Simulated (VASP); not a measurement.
Mo2C, 3 atoms in the cell. The structure is trigonal, space group P-3m1 (No. 164). Conventional cell: a = 3.056 Å, b = 3.056 Å, c = 4.639 Å, α = 90.00°, β = 90.00°, γ = 120.00°. Around Mo (site symmetry 3m) lie 3 C at 2.11 Å. C (site symmetry -3m) has 6 Mo at 2.11 Å as nearest neighbours. The cell comes from a database or a generator and needn't be the stable form of this composition.

* Program: VASP 6.6.1
* Task: phonons
* Functional: PBEsol
* Potentials or basis: VASP PAW PBE potentials, release 64 (Mo_sv, C)
* Cutoff: 600 eV
* k mesh: 10 × 10 × 6
* Occupations: gaussian, width 0.02 eV
* Spin: no spin polarisation
* Ladder: free
* By perturbation theory: yes
* Further INCAR settings: ALGO = Normal; EDIFF = 1e-08; IBRION = 8; NSW = 1

Potentials or basis: VASP PAW PBE potentials, release 64 (Mo_sv, C).

The run is started by

```sh
$ cat potpaw_PBE.64/Mo_sv/POTCAR potpaw_PBE.64/C/POTCAR > POTCAR
$ cp INCAR.step1 INCAR
$ mpirun -np 4 vasp_std > vasp.out
$ cp CONTCAR POSCAR
$ cp INCAR.step2 INCAR
$ mpirun -np 4 vasp_std > vasp.out
```

Hardware: 4 MPI ranks on Intel(R) Xeon(R) Platinum 8488C (Sapphire Rapids), with other jobs on the host.

Task: How long does it take, and how much memory?

Result: Wall time 6.3 min on 4 MPI ranks on Intel(R) Xeon(R) Platinum 8488C (Sapphire Rapids), with other jobs on the host, peak memory 0.67 GiB a rank. Counts: scf iterations 230, k points 72, ion steps 11.
